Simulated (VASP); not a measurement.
# Ta2Te7 (a cell with a defect) in VASP: notebook

One crystal, Ta2Te7 (a cell with a defect), is run at these levels: PBE; tasks: single point.

All numbers are computed with VASP 6.6.1; they aren't measurements. Logs are shortened: lines on timing, memory, paths and dates and some standing lists are left out, and cuts for length are marked.

## 1. Starting point

The cell holds a defect, 9 atoms: a = 6.534 Å, b = 6.534 Å, c = 6.830 Å, α = 90.00°, β = 90.00°, γ = 90.00°.

## 2. Single point, PBE

Input file INCAR:

```
SYSTEM = Ta2Te7
PREC     = Accurate       ! precision mode
ENCUT    = 520            ! plane-wave cutoff, eV
EDIFF    = 1E-7           ! SCF threshold, eV
ISMEAR   = -1             ! smearing method
SIGMA    = 0.05           ! smearing width, eV
LREAL    = .FALSE.        ! projectors in reciprocal space
LASPH    = .TRUE.         ! aspherical terms in the spheres
NELM     = 60             ! most SCF steps
ALGO     = Fast           ! electronic algorithm
ISIF     = 2              ! what is computed and relaxed
LWAVE    = .FALSE.        ! write WAVECAR
LCHARG   = .FALSE.        ! write CHGCAR
GGA      = PE             ! functional
NBANDS   = 42             ! bands
```

Input file KPOINTS:

```
Automatic mesh
0
G
  2 2 2
  0 0 0
```

Input file POSCAR:

```
Ta2Te7
1.0
    6.5341120000      0.0000000000      0.0000000000
    0.0000000000      6.5341120000      0.0000000000
    0.0000000000      0.0000000000      6.8300220000
Ta Te
2 7
Direct
    0.0127239937      0.0098490813      0.2526297866
    0.0127265954      0.0098065353      0.7354848930
    0.0781699181      0.3455000465     -0.0059624991
    0.6889416649      0.1191353928     -0.0059048126
    0.2925301862      0.8309228553     -0.0059004202
    0.8566082124      0.3217779248      0.4941165636
    0.3369509124      0.1608530738      0.4941067540
    0.1613350062      0.6836471429      0.4940754217
    0.6939317845      0.8409760959      0.4940956266
```

Potentials or basis: VASP PAW PBE potentials, release 64 (Ta_pv, Te).

Command:

```bash
> cat potpaw_PBE.64/Ta_pv/POTCAR potpaw_PBE.64/Te/POTCAR > POTCAR
> mpirun -np 1 vasp_std > vasp.out
```

OUTCAR:

```text
SYSTEM = Ta2Te7
   PREC = Accurate
   ENCUT = 520
   EDIFF = 1E-7
   ISMEAR = -1
   LREAL = .FALSE.
   LASPH = .TRUE.
   NELM = 60
   ISIF = 2
   GGA = PE

 ion  position               nearest neighbor table
   1  0.013  0.010  0.253-   5 2.80   6 2.81   4 2.85   3 2.85   7 2.86   8 2.86   9 2.88   2 3.30
                             2 3.53
   2  0.013  0.010  0.735-   5 2.80   6 2.81   4 2.85   3 2.85   7 2.86   8 2.86   9 2.88   1 3.30
                             1 3.53
   3  0.078  0.346  0.994-   1 2.85   2 2.85   4 2.94   5 3.47   5 3.64
   4  0.689  0.119  0.994-   1 2.85   2 2.85   3 2.94   5 3.20
   5  0.293  0.831  0.994-   1 2.80   2 2.80   4 3.20   3 3.47   3 3.64   8 3.65   8 3.65
   6  0.857  0.322  0.494-   2 2.81   1 2.81   8 3.09   7 3.31   9 3.32   7 3.55   9 3.56
   7  0.337  0.161  0.494-   2 2.86   1 2.86   9 3.13   6 3.31   8 3.32   6 3.55   8 3.60
   8  0.161  0.684  0.494-   2 2.86   1 2.86   6 3.09   9 3.22   7 3.32   7 3.60   9 3.63   5 3.65
                             5 3.65
   9  0.694  0.841  0.494-   2 2.88   1 2.88   7 3.13   8 3.22   6 3.32   6 3.56   8 3.63

  LATTYP: Found a simple tetragonal cell.
 ALAT       =     6.5341120000
 C/A-ratio  =     1.0452869495

  Lattice vectors:

 A1 = (   6.5341120000,   0.0000000000,   0.0000000000)
 A2 = (   0.0000000000,   6.5341120000,   0.0000000000)
 A3 = (   0.0000000000,   0.0000000000,   6.8300220000)

Analysis of symmetry for initial positions (statically):
=====================================================================
 Subroutine PRICEL returns:
 Original cell was already a primitive cell.

 Routine SETGRP: Setting up the symmetry group for a
 simple tetragonal supercell.

 Subroutine GETGRP returns: Found  1 space group operations
 (whereof  1 operations were pure point group operations)
 out of a pool of 16 trial point group operations.

The static configuration has the point symmetry C_1 .

Analysis of symmetry for dynamics (positions and initial velocities):
=====================================================================
 Subroutine PRICEL returns:
 Original cell was already a primitive cell.

 Routine SETGRP: Setting up the symmetry group for a
 simple tetragonal supercell.

 Subroutine GETGRP returns: Found  1 space group operations
 (whereof  1 operations were pure point group operations)
 out of a pool of 16 trial point group operations.

The dynamic configuration has the point symmetry C_1 .

 Subroutine INISYM returns: Found  1 space group operations
 (whereof  1 operations are pure point group operations),
 and found     1 'primitive' translations

----------------------------------------------------------------------------------------

                                     Primitive cell

  volume of cell :     291.6052

  direct lattice vectors                    reciprocal lattice vectors
     6.534112000  0.000000000  0.000000000     0.153042984  0.000000000  0.000000000
     0.000000000  6.534112000  0.000000000     0.000000000  0.153042984  0.000000000
     0.000000000  0.000000000  6.830022000     0.000000000  0.000000000  0.146412413

  length of vectors
     6.534112000  6.534112000  6.830022000     0.153042984  0.153042984  0.146412413

  position of ions in fractional coordinates (direct lattice)
     0.012723994  0.009849081  0.252629787
     0.012726595  0.009806535  0.735484893
     0.078169918  0.345500046  0.994037501
     0.688941665  0.119135393  0.994095187
     0.292530186  0.830922855  0.994099580
     0.856608212  0.321777925  0.494116564
     0.336950912  0.160853074  0.494106754
     0.161335006  0.683647143  0.494075422
     0.693931785  0.840976096  0.494095627

  ion indices of the primitive-cell ions
   primitive index   ion index
                 1           1
                 2           2
                 3           3
                 4           4
                 5           5
                 6           6
                 7           7
                 8           8
                 9           9

----------------------------------------------------------------------------------------

 KPOINTS: Automatic mesh

Automatic generation of k-mesh.
 Grid dimensions read from file:
 generate k-points for:    2    2    2

 Generating k-lattice:

  Cartesian coordinates                     Fractional coordinates (reciprocal lattice)
     0.076521492  0.000000000  0.000000000     0.500000000  0.000000000  0.000000000
     0.000000000  0.076521492  0.000000000     0.000000000  0.500000000  0.000000000
     0.000000000  0.000000000  0.073206206     0.000000000  0.000000000  0.500000000

  Length of vectors
     0.076521492  0.076521492  0.073206206

  Shift w.r.t. Gamma in fractional coordinates (k-lattice)
     0.000000000  0.000000000  0.000000000

 Subroutine IBZKPT returns following result:
 ===========================================

 Found      8 irreducible k-points:

 Following reciprocal coordinates:
[... 32 lines left out ...]
   NFREE  =      0    steps in history (QN), initial steepest desc. (CG)
   ISIF   =      2    stress and relaxation
   ISYM   =      2    0-nonsym 1-usesym 2-fastsym
   POTIM  = 0.5000    time-step for ionic-motion
   TEBEG  =    0.0;   TEEND  =   0.0 temperature during run
   PSTRESS=    0.0 pullay stress
   NELECT =      64.0000    total number of electrons
   NUPDOWN=      -1.0000    fix difference up-down
   EMIN   =  10.00;   EMAX   =-10.00  energy-range for DOS
   EFERMI =   0.00;   METHOD = LEGACY
   ISMEAR =    -1;   SIGMA  =   0.05  broadening in eV -4-tet -1-fermi 0-gaus
   EFERMI_NEDOS =   21; number of points for ismear=-14 and -15
   IALGO  =     68    algorithm
   IMIX   =      4    mixing-type and parameters
     AMIX     =   0.40;   BMIX     =  1.00
     AMIX_MAG =   1.60;   BMIX_MAG =  1.00
  volume/ion in A,a.u.               =      32.40       218.65
  Fermi-wavevector in a.u.,A,eV,Ry     =   0.987498  1.866101 13.267764  0.975153
  Thomas-Fermi vector in A             =   2.118957
   LORBIT       =      0    0 simple, 1 ext, 2 COOP (PROOUT), +10 PAW based schemes
   GGA     = PE    functional components
   LHFCALC =     F    Hartree Fock is set to
   AEXX    =    0.0000 exact exchange contribution
   IVDW    =     0    specifies the selected vdW correction
   LEPSILON=     F    determine dielectric tensor
   LRPA    =     F    only Hartree local field effects (RPA)
 non-spin polarized calculation
 RMM-DIIS sequential band-by-band and
  energy-cutoff  :      520.00
  volume of cell :      291.61
 maximum number of plane-waves:      7916
 NGX is ok and might be reduce to    50
   NGX = 25   NGY = 25   NGZ = 25

 number of electron      63.9999998 magnetization

 Free energy of the ion-electron system (eV)
  ---------------------------------------------------
  ext. energy  EPLUGINS =         0.00000000
  ---------------------------------------------------
  free energy    TOTEN  =       -47.25633792 eV

  energy without entropy =      -47.23684529  energy(sigma->0) =      -47.24659161

 E-fermi :   5.2716     XC(G=0):  -9.0662

 val. band max:        5.1991530788   @ k =   0.0000   0.5000   0.0000
 cond. band min:       5.3793867003   @ k =   0.5000   0.0000   0.0000
 fundamental gap:      0.1802336215
 Fermi energy:         5.2715944804

 k-point     1 :       0.0000    0.0000    0.0000
  band No.  band energies     occupation
      1     -29.8145      2.00000
      2     -29.6933      2.00000
      3     -29.6878      2.00000
      4     -29.6332      2.00000
      5     -29.6314      2.00000
      6     -29.5998      2.00000
[... 34 lines left out ...]
     41       8.3287      0.00000
     42       8.6885      0.00000

 k-point     2 :       0.5000    0.0000    0.0000
  band No.  band energies     occupation
      1     -29.8145      2.00000
      2     -29.6933      2.00000
      3     -29.6878      2.00000
      4     -29.6332      2.00000
      5     -29.6315      2.00000
      6     -29.5998      2.00000
[... 259 lines left out ...]
     41       7.9905      0.00000
     42       8.1453      0.00000

 k-point     8 :       0.5000    0.5000    0.5000
  band No.  band energies     occupation
      1     -29.7667      2.00000
      2     -29.7199      2.00000
      3     -29.6767      2.00000
      4     -29.6610      2.00000
      5     -29.6228      2.00000
      6     -29.6142      2.00000
[... 34 lines left out ...]
     41       8.1786      0.00000
     42       8.2665      0.00000

------------------------ aborting loop because EDIFF is reached ----------------------------------------

  FORCE on cell =-STRESS in cart. coord.  units (eV):
  Direction    XX          YY          ZZ          XY          YZ          ZX
  --------------------------------------------------------------------------------------
  -------------------------------------------------------------------------------------
  Total       -0.7551088      2.7025591      1.3712400      1.3907246      0.0012729      0.0018506
  in kB       -4.1488223     14.8487716      7.5340552      7.6411103      0.0069936      0.0101677
  external PRESSURE =       6.0780015 kB  Pullay stress =       0.0000000 kB

 VOLUME and BASIS-vectors are now :
 -----------------------------------------------------------------------------
  energy-cutoff  :      520.00
  volume of cell :      291.61
      direct lattice vectors                 reciprocal lattice vectors
     6.534112000  0.000000000  0.000000000     0.153042984  0.000000000  0.000000000
     0.000000000  6.534112000  0.000000000     0.000000000  0.153042984  0.000000000
     0.000000000  0.000000000  6.830022000     0.000000000  0.000000000  0.146412413

 POSITION                                       TOTAL-FORCE (eV/Angst)
 -----------------------------------------------------------------------------------
      0.08314      0.06436      1.72547         0.000563      0.001062      0.015802
      0.08316      0.06408      5.02338         0.000489      0.002280     -0.010544
      0.51077      2.25754      6.78930         0.000137      0.002234      0.001304
      4.50162      0.77844      6.78969        -0.004095      0.000825     -0.001186
      1.91143      5.42934      6.78972         0.007663      0.004027     -0.000889
      5.59717      2.10253      3.37483        -0.008631     -0.002556     -0.001889
      2.20168      1.05103      3.37476        -0.001626      0.004274     -0.001122
      1.05418      4.46703      3.37455         0.009554     -0.002926     -0.000386
      4.53423      5.49503      3.37468        -0.004053     -0.009220     -0.001091
 -----------------------------------------------------------------------------------
    total drift:                               -0.000124     -0.000040      0.000028

  FREE ENERGIE OF THE ION-ELECTRON SYSTEM (eV)
  ---------------------------------------------------
  free  energy   TOTEN  =       -47.2563379241 eV

  energy  without entropy=      -47.2368452948  energy(sigma->0) =      -47.24659161
```

Run time: 3.5 min. Hardware: 1 thread of AMD EPYC 7R43 (Zen 3), shared host; peak memory 0.34 GiB.

Results:

| Item | Value |
| --- | --- |
| Free energy | -47.2563 eV |
| Pressure | 0.6 GPa |
| Largest force | 0.016 eV/Å |
| Band gap on the k mesh | none (metal or under the smearing width) |

Forces on the atoms (eV/Å):
```
Ta   0.001  0.001  0.016
Ta   0.000  0.002 -0.011
Te   0.000  0.002  0.001
Te  -0.004  0.001 -0.001
Te   0.008  0.004 -0.001
Te  -0.009 -0.003 -0.002
Te  -0.002  0.004 -0.001
Te   0.010 -0.003  0.000
Te  -0.004 -0.009 -0.001
```

Caveat: the k mesh is coarse (spacing up to 0.48 Å⁻¹), so the values aren't converged. The run has no spin-orbit coupling, so splittings on Ta, Te are missing.

## 3. Single point, PBE

Input file INCAR:

```
ALGO     = Fast           # electronic algorithm
EDIFF    = 1E-7           # SCF threshold, eV
ENCUT    = 520            # plane-wave cutoff, eV
GGA      = PE             # functional
ISIF     = 2              # what is computed and relaxed
ISMEAR   = -1             # smearing method
LASPH    = True           # aspherical terms in the spheres
LCHARG   = False          # write CHGCAR
LREAL    = False          # projectors in reciprocal space
LWAVE    = False          # write WAVECAR
NBANDS   = 42             # bands
NELM     = 60             # most SCF steps
PREC     = Accurate       # precision mode
SIGMA    = 0.05           # smearing width, eV
```

Input file KPOINTS:

```
k-points
0
Gamma
  2 2 2
```

Input file POSCAR:

```
Ta2Te7
1.0
    6.5341120000      0.0000000000      0.0000000000
    0.0000000000      6.5341120000      0.0000000000
    0.0000000000      0.0000000000      6.8300220000
Ta Te
2 7
Direct
    0.0083229366      0.0099331019      0.2524280302
    0.0083241610      0.0099343262      0.7353724483
    0.0270788135      0.4177259282     -0.0061042263
    0.6972211373      0.1273548724     -0.0061125718
    0.2928156114      0.8484681622     -0.0060954416
    0.8517884297      0.3166349153      0.4938929919
    0.3322179050      0.1586552235      0.4939022158
    0.1564944096      0.6813678737      0.4938997268
    0.6879208682      0.8367322140      0.4938907957
```

Potentials or basis: VASP PAW PBE potentials, release 64 (Ta_pv, Te).

Command:

```bash
> cat potpaw_PBE.64/Ta_pv/POTCAR potpaw_PBE.64/Te/POTCAR > POTCAR
> mpirun -np 1 vasp_std > vasp.out
```

It took 2.9 min on 1 thread of AMD EPYC 7R43 (Zen 3), shared host; peak memory 0.33 GiB.

Results (log left out):

```
Free energy            : -46.8158 eV
Pressure               : 0.0 GPa
Largest force          : 1.129 eV/Å
Band gap on the k mesh : none (metal or under the smearing width)
```

Forces on the atoms (eV/Å):
```
Ta   0.021  0.300 -0.014
Ta   0.022  0.300  0.014
Te   0.288 -1.092  0.000
Te  -0.255  0.010  0.000
Te  -0.100 -0.032  0.000
Te  -0.076  0.106  0.000
Te   0.046  0.130  0.000
Te  -0.003  0.172  0.000
Te   0.056  0.104  0.000
```

Stress tensor (GPa, compression positive):
```
 0.50  0.80  0.00
 0.80 -0.58  0.00
 0.00  0.00  0.07
```

Levels at points of the mesh, in eV from the Fermi level:
| k point | band 28 | band 29 | band 30 | band 31 | band 32 | band 33 | band 34 | band 35 | band 36 | band 37 |
| --- | --- | --- | --- | --- | --- | --- | --- | --- | --- | --- |
| (0.00, 0.00, 0.00) | -1.49 | -1.25 | -0.90 | -0.70 | -0.17 | 0.66 | 1.11 | 1.16 | 1.40 | 1.54 |
| (0.50, 0.00, 0.00) | -1.60 | -1.16 | -0.92 | -0.34 | -0.08 | 0.19 | 0.49 | 1.14 | 1.31 | 1.68 |
| (0.00, 0.50, 0.00) | -1.51 | -1.30 | -0.95 | -0.62 | -0.56 | 0.04 | 0.56 | 1.24 | 1.35 | 1.63 |
| (0.50, 0.50, 0.00) | -1.70 | -1.50 | -1.50 | -1.25 | -0.47 | -0.45 | 1.05 | 1.30 | 1.42 | 1.86 |
| (0.00, 0.00, 0.50) | -1.72 | -1.62 | -1.03 | -0.58 | -0.21 | 0.26 | 0.74 | 1.14 | 1.41 | 1.56 |
| (0.50, 0.00, 0.50) | -1.65 | -1.22 | -0.98 | -0.40 | 0.08 | 0.36 | 0.40 | 0.41 | 1.02 | 1.66 |
| (0.00, 0.50, 0.50) | -1.67 | -1.51 | -1.09 | -0.70 | -0.04 | 0.33 | 0.66 | 0.80 | 1.35 | 1.50 |
| (0.50, 0.50, 0.50) | -1.88 | -1.71 | -1.34 | -1.18 | -0.91 | 0.37 | 0.42 | 0.95 | 1.25 | 1.58 |

Caveat: the k mesh is coarse (spacing up to 0.48 Å⁻¹), so the values aren't converged. Spin-orbit coupling is left out, which matters for the levels of Ta, Te.

## 4. Single point, PBE

Input file INCAR:

```
SYSTEM = Ta2Te7
PREC = Accurate ; ENCUT = 520
EDIFF = 1E-7 ; ISMEAR = -1
SIGMA = 0.05 ; LREAL = .False.
LASPH = .True. ; NELM = 80
ALGO = Fast ; ISIF = 2
LWAVE = .False. ; LCHARG = .False.
GGA = PE ; NBANDS = 42
```

Input file KPOINTS:

```
Automatic mesh
0
Gamma
  2 2 2
  0 0 0
```

Input file POSCAR:

```
Ta2Te7
1.0
    6.5341120000      0.0000000000      0.0000000000
    0.0000000000      6.5341120000      0.0000000000
    0.0000000000      0.0000000000      6.8300220000
Ta Te
2 7
Direct
   -0.0010703826     -0.0010051863      0.2548435422
   -0.0010561496     -0.0010015133      0.7325797779
   -0.0009911064      0.4990509805     -0.0062995405
    0.7051080545      0.1379431513     -0.0063093501
    0.2928162235      0.8600440274     -0.0062622053
    0.8476063771      0.3183362942      0.4937208109
    0.3219046444      0.1596549003      0.4937066089
    0.1502118421      0.6796793505      0.4937049983
    0.6759203087      0.8384430815      0.4937225678
```

Command:

```bash
> cat potpaw_PBE.64/Ta_pv/POTCAR potpaw_PBE.64/Te/POTCAR > POTCAR
> mpirun -np 1 vasp_std > vasp.out
```

It took 2.8 min on 1 thread of AMD EPYC 7R43 (Zen 3), shared host; peak memory 0.34 GiB.

The run converged. Its results:

| Item | Value |
| --- | --- |
| Free energy | -46.3766 eV |
| Pressure | -0.2 GPa |
| Largest force | 0.093 eV/Å |
| Band gap on the k mesh | none (metal or under the smearing width) |

Forces on the atoms (eV/Å):
```
Ta   0.000  0.000 -0.024
Ta   0.001 -0.001  0.024
Te  -0.001  0.001  0.000
Te  -0.071  0.060  0.001
Te   0.071 -0.059 -0.001
Te   0.000 -0.004  0.000
Te  -0.001  0.004  0.000
Te   0.001  0.003  0.000
Te   0.001 -0.005  0.000
```

Stress tensor (GPa, compression positive):
```
 0.51  0.37  0.00
 0.37 -0.65  0.00
 0.00  0.00 -0.35
```

Levels at points of the mesh, in eV from the Fermi level:
| k point | band 28 | band 29 | band 30 | band 31 | band 32 | band 33 | band 34 | band 35 | band 36 | band 37 |
| --- | --- | --- | --- | --- | --- | --- | --- | --- | --- | --- |
| (0.00, 0.00, 0.00) | -1.56 | -1.55 | -0.98 | -0.73 | -0.08 | 0.76 | 0.97 | 1.04 | 1.37 | 1.40 |
| (0.50, 0.00, 0.00) | -1.66 | -1.23 | -0.98 | -0.22 | 0.00 | 0.20 | 0.26 | 0.97 | 1.27 | 1.60 |
| (0.00, 0.50, 0.00) | -1.41 | -1.34 | -0.85 | -0.80 | -0.60 | 0.12 | 0.51 | 1.20 | 1.33 | 1.37 |
| (0.50, 0.50, 0.00) | -1.74 | -1.71 | -1.43 | -1.37 | -0.51 | -0.26 | 1.18 | 1.21 | 1.61 | 1.69 |
| (0.00, 0.00, 0.50) | -1.51 | -1.47 | -1.44 | -0.56 | -0.21 | 0.11 | 0.39 | 1.25 | 1.45 | 1.51 |
| (0.50, 0.00, 0.50) | -1.76 | -1.08 | -0.94 | -0.31 | 0.05 | 0.07 | 0.24 | 0.31 | 1.04 | 1.60 |
| (0.00, 0.50, 0.50) | -1.64 | -1.61 | -1.17 | -0.71 | -0.22 | 0.26 | 0.62 | 0.72 | 1.22 | 1.47 |
| (0.50, 0.50, 0.50) | -1.96 | -1.94 | -1.20 | -1.18 | -1.08 | 0.25 | 0.57 | 0.65 | 1.19 | 1.55 |

Caveat: the k mesh is coarse (spacing up to 0.48 Å⁻¹), so the values aren't converged. The run has no spin-orbit coupling, so splittings on Ta, Te are missing.
